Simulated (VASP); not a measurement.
# NbCo2 (Fd-3m) in VASP: single point with PBEsol+D3(BJ)

Aim: the single point of NbCo2 with PBEsol+D3(BJ).

Everything below comes from runs of VASP 6.6.1. Logs are shortened: lines on timing, memory, paths and dates and some standing lists are left out, and cuts for length are marked.

### Step 1. The cell of the first run

It takes space group Fd-3m (No. 227, cubic). The conventional cell has a = 6.585 Å, b = 6.585 Å, c = 6.585 Å, α = 90.00°, β = 90.00°, γ = 90.00°. Nb (site symmetry -43m) has 12 Co at 2.73 Å and 4 Nb at 2.85 Å within 3.6 Å. Within 3.1 Å of Co (site symmetry -3m) lie 6 Co at 2.33 Å and 6 Nb at 2.73 Å.

### Step 2. Single point, PBEsol+D3(BJ), collinear spin, ferromagnetic start

INCAR reads:

```
  PREC = Accurate
  ENCUT = 520
  EDIFF = 1E-6
  ISMEAR = 0
  SIGMA = 0.1
  LREAL = False
  LASPH = True
  NELM = 150
  ALGO = Fast
  ISIF = 2
  LWAVE = False
  LCHARG = False
  ISPIN = 2
  MAGMOM = 0 0 3 3 3 3
  LORBIT = 11
  LMAXMIX = 4
  GGA = PS
  IVDW = 12
  NBANDS = 44
```

KPOINTS reads:

```
Automatic mesh
0
Gamma
  8 8 8
```

POSCAR reads:

```
NbCo2
1.0
    0.0000000000      3.2923481074      3.2923481074
    3.2923481074      0.0000000000      3.2923481074
    3.2923481074      3.2923481074      0.0000000000
Nb Co
2 4
Direct
    0.0000000000      0.0000000000      0.0000000000
    0.2500000000      0.2500000000      0.2500000000
    0.6250000000      0.6250000000      0.6250000000
    0.1250000000      0.6250000000      0.6250000000
    0.6250000000      0.6250000000      0.1250000000
    0.6250000000      0.1250000000      0.6250000000
```

Potentials or basis: VASP PAW PBE potentials, release 64 (Nb_sv, Co).

Run with:

```
> cat potpaw_PBE.64/Nb_sv/POTCAR potpaw_PBE.64/Co/POTCAR > POTCAR
> mpirun -np 1 vasp_std > vasp.out
```

OUTCAR:

```text
PREC = Accurate
   ENCUT = 520
   EDIFF = 1E-6
   ISMEAR = 0
   LREAL = False
   LASPH = True
   NELM = 150
   ISIF = 2
   ISPIN = 2
   LORBIT = 11
   GGA = PS
   IVDW = 12
 IVDW          = 12

 ion  position               nearest neighbor table
   1  0.000  0.000  0.000-   3 2.73   5 2.73   6 2.73   3 2.73   4 2.73   5 2.73   3 2.73   4 2.73
                             6 2.73   4 2.73   5 2.73   6 2.73   2 2.85   2 2.85   2 2.85   2 2.85
   2  0.250  0.250  0.250-   4 2.73   5 2.73   6 2.73   3 2.73   4 2.73   6 2.73   3 2.73   4 2.73
                             5 2.73   3 2.73   5 2.73   6 2.73   1 2.85   1 2.85   1 2.85   1 2.85
   3  0.625  0.625  0.625-   4 2.33   5 2.33   6 2.33   5 2.33   6 2.33   4 2.33   1 2.73   2 2.73
                             1 2.73   2 2.73   1 2.73   2 2.73
   4  0.125  0.625  0.625-   3 2.33   5 2.33   6 2.33   3 2.33   5 2.33   6 2.33   2 2.73   1 2.73
                             1 2.73   2 2.73   2 2.73   1 2.73
   5  0.625  0.625  0.125-   3 2.33   3 2.33   4 2.33   6 2.33   6 2.33   4 2.33   1 2.73   2 2.73
                             1 2.73   2 2.73   1 2.73   2 2.73
   6  0.625  0.125  0.625-   3 2.33   5 2.33   3 2.33   4 2.33   5 2.33   4 2.33   2 2.73   1 2.73
                             2 2.73   2 2.73   1 2.73   1 2.73

  LATTYP: Found a face centered cubic cell.
 ALAT       =     6.5846962148

  Lattice vectors:

 A1 = (   0.0000000000,   3.2923481074,   3.2923481074)
 A2 = (   3.2923481074,   0.0000000000,   3.2923481074)
 A3 = (   3.2923481074,   3.2923481074,   0.0000000000)

Analysis of symmetry for initial positions (statically):
=====================================================================
 Subroutine PRICEL returns:
 Original cell was already a primitive cell.

 Routine SETGRP: Setting up the symmetry group for a
 face centered cubic supercell.

 Subroutine GETGRP returns: Found 48 space group operations
 (whereof 24 operations were pure point group operations)
 out of a pool of 48 trial point group operations.

The static configuration has the point symmetry T_d .
 The point group associated with its full space group is O_h .

Analysis of symmetry for dynamics (positions and initial velocities):
=====================================================================
 Subroutine PRICEL returns:
 Original cell was already a primitive cell.

 Routine SETGRP: Setting up the symmetry group for a
 face centered cubic supercell.

 Subroutine GETGRP returns: Found 48 space group operations
 (whereof 24 operations were pure point group operations)
 out of a pool of 48 trial point group operations.

The dynamic configuration has the point symmetry T_d .
 The point group associated with its full space group is O_h .

Analysis of structural, dynamic, and magnetic symmetry:
=====================================================================
[... 165 lines left out ...]
  ---------------------------------------------------
  free energy    TOTEN  =       -54.03689935 eV

  energy without entropy =      -53.99487399  energy(sigma->0) =      -54.01588667

 E-fermi :  12.3175     XC(G=0): -13.7860

 val. band max:       12.3080244082   @ k =  -0.3750   0.1250   0.0000
 cond. band min:      12.3794758217   @ k =   0.3750   0.2500   0.1250
 fundamental gap:      0.0714514134
 Fermi energy:        12.3174557117

 spin component 1

 k-point     1 :       0.0000    0.0000    0.0000
  band No.  band energies     occupation
      1     -42.5669      1.00000
      2     -42.3460      1.00000
      3     -18.8405      1.00000
      4     -18.8405      1.00000
      5     -18.8405      1.00000
      6     -18.3484      1.00000
[... 1093 lines left out ...]
     42      16.8574      0.00000
     43      17.9951      0.00000

 [... further k-points ...]

 spin component 2

 k-point     1 :       0.0000    0.0000    0.0000
  band No.  band energies     occupation
      1     -42.5669      1.00000
      2     -42.3460      1.00000
      3     -18.8405      1.00000
      4     -18.8405      1.00000
      5     -18.8405      1.00000
      6     -18.3483      1.00000
[... 1093 lines left out ...]
     42      16.8574      0.00000
     43      17.9951      0.00000

 [... further k-points ...]

 [bands above 43 left out]

------------------------ aborting loop because EDIFF is reached ----------------------------------------

 Edisp (eV)   -3.35908

 E8    (eV) :    -2.3019

  FORCE on cell =-STRESS in cart. coord.  units (eV):
  Direction    XX          YY          ZZ          XY          YZ          ZX
  --------------------------------------------------------------------------------------
  -------------------------------------------------------------------------------------
  Total      -0.46526    -0.46526    -0.46526     0.00000     0.00000     0.00000
  in kB     -10.44371   -10.44371   -10.44371     0.00000     0.00000     0.00000
  external pressure =      -10.44 kB  Pullay stress =        0.00 kB

 VOLUME and BASIS-vectors are now :
 -----------------------------------------------------------------------------
  energy-cutoff  :      520.00
  volume of cell :       71.38
      direct lattice vectors                 reciprocal lattice vectors
     0.000000000  3.292348107  3.292348107    -0.151867295  0.151867295  0.151867295
     3.292348107  0.000000000  3.292348107     0.151867295 -0.151867295  0.151867295
     3.292348107  3.292348107  0.000000000     0.151867295  0.151867295 -0.151867295

 POSITION                                       TOTAL-FORCE (eV/Angst)
 -----------------------------------------------------------------------------------
      0.00000      0.00000      0.00000         0.000000      0.000000     -0.000000
      1.64617      1.64617      1.64617        -0.000000     -0.000000     -0.000000
      4.11544      4.11544      4.11544        -0.000000      0.000000      0.000000
      4.11544      2.46926      2.46926        -0.000000      0.000000      0.000000
      2.46926      2.46926      4.11544        -0.000000      0.000000      0.000000
      2.46926      4.11544      2.46926        -0.000000      0.000000      0.000000
 -----------------------------------------------------------------------------------
    total drift:                                0.000000      0.000000      0.000000

  FREE ENERGIE OF THE ION-ELECTRON SYSTEM (eV)
  ---------------------------------------------------
  free  energy   TOTEN  =       -57.3959779196 eV

  energy  without entropy=      -57.3539525587  energy(sigma->0) =      -57.37496524

 total charge

# of ion       s       p       d       tot
------------------------------------------
    1        2.224   6.037   2.411  10.672
    2        2.224   6.037   2.411  10.672
    3        0.564   0.648   7.361   8.573
    4        0.564   0.648   7.361   8.573
    5        0.564   0.648   7.361   8.573
    6        0.564   0.648   7.361   8.573
--------------------------------------------------
tot          6.705  14.666  34.265  55.636

 magnetization (x)

# of ion       s       p       d       tot
------------------------------------------
    1       -0.000   0.000  -0.000  -0.000
    2       -0.000   0.000  -0.000  -0.000
    3        0.000  -0.000   0.000   0.000
    4        0.000  -0.000   0.000   0.000
    5        0.000  -0.000   0.000   0.000
    6        0.000  -0.000   0.000   0.000
--------------------------------------------------
tot         -0.000   0.000   0.000   0.000
```

OSZICAR:

```text
N       E                     dE             d eps       ncg     rms          rms(c)
DAV:   1     0.701701242678E+03    0.70170E+03   -0.28053E+04  5104   0.181E+03
DAV:   2     0.195820034776E+02   -0.68212E+03   -0.64791E+03  5112   0.502E+02
DAV:   3    -0.518501969735E+02   -0.71432E+02   -0.64596E+02  6384   0.180E+02
[... 17 lines left out ...]
RMM:  21    -0.540368869899E+02   -0.99541E-05   -0.10105E-04  8143   0.297E-02    0.457E-03
RMM:  22    -0.540368919889E+02   -0.49989E-05   -0.55058E-05  7588   0.233E-02    0.407E-03
RMM:  23    -0.540368951342E+02   -0.31453E-05   -0.32864E-05  7069   0.197E-02    0.326E-03
RMM:  24    -0.540368972373E+02   -0.21031E-05   -0.21089E-05  6667   0.161E-02    0.316E-03
RMM:  25    -0.540368985056E+02   -0.12683E-05   -0.12749E-05  6266   0.141E-02    0.325E-03
RMM:  26    -0.540368993518E+02   -0.84620E-06   -0.92760E-06  6005   0.124E-02
   1 F= -.57395978E+02 E0= -.57374965E+02  d E =-.420254E-01  mag=     0.0003
```

Run time: 13 min. Hardware: 1 thread of AMD EPYC 7R43 (Zen 3), shared host; peak memory 0.3 GiB.

What came out:

```yaml
Free_energy: -57.3960 eV
Pressure: -1.0 GPa
Band_gap_on_the_k_mesh: zero (filled and empty bands overlap)
Net_moment: 0.00 μB per cell
Valence_electrons_inside_the_program's_atomic_spheres: Nb 10.67; Co 8.57
Dispersion_energy_per_atom: -0.560 eV
```

Levels at points of the mesh, in eV from the Fermi level:
Spin up:
| k point | band 29 | band 30 | band 31 | band 32 | band 33 | band 34 |
| --- | --- | --- | --- | --- | --- | --- |
| (0.00, 0.00, 0.00) | -0.69 | -0.69 | -0.69 | 0.76 | 0.76 | 0.76 |
| (0.50, 0.00, 0.00) | -0.46 | -0.43 | -0.43 | 0.36 | 0.36 | 0.69 |
| (0.50, 0.50, 0.00) | -0.64 | -0.64 | -0.34 | -0.34 | 0.67 | 0.67 |
Spin down:
| k point | band 27 | band 28 | band 29 | band 30 | band 31 | band 32 | band 33 | band 34 | band 35 | band 36 |
| --- | --- | --- | --- | --- | --- | --- | --- | --- | --- | --- |
| (0.00, 0.00, 0.00) | -0.82 | -0.82 | -0.69 | -0.69 | -0.69 | 0.76 | 0.76 | 0.76 | 0.87 | 0.87 |
| (0.50, 0.00, 0.00) | -0.77 | -0.46 | -0.46 | -0.43 | -0.43 | 0.36 | 0.36 | 0.69 | 0.76 | 1.21 |
| (0.50, 0.50, 0.00) | -0.68 | -0.68 | -0.64 | -0.64 | -0.34 | -0.34 | 0.67 | 0.67 | 1.62 | 1.62 |

Caveat: the starting moments collapsed, and a magnetic state may lie lower; the PAW data sets were made with another functional, which shifts forces and pressure a little; pairwise dispersion overbinds metals, which lowers pressure and volume.
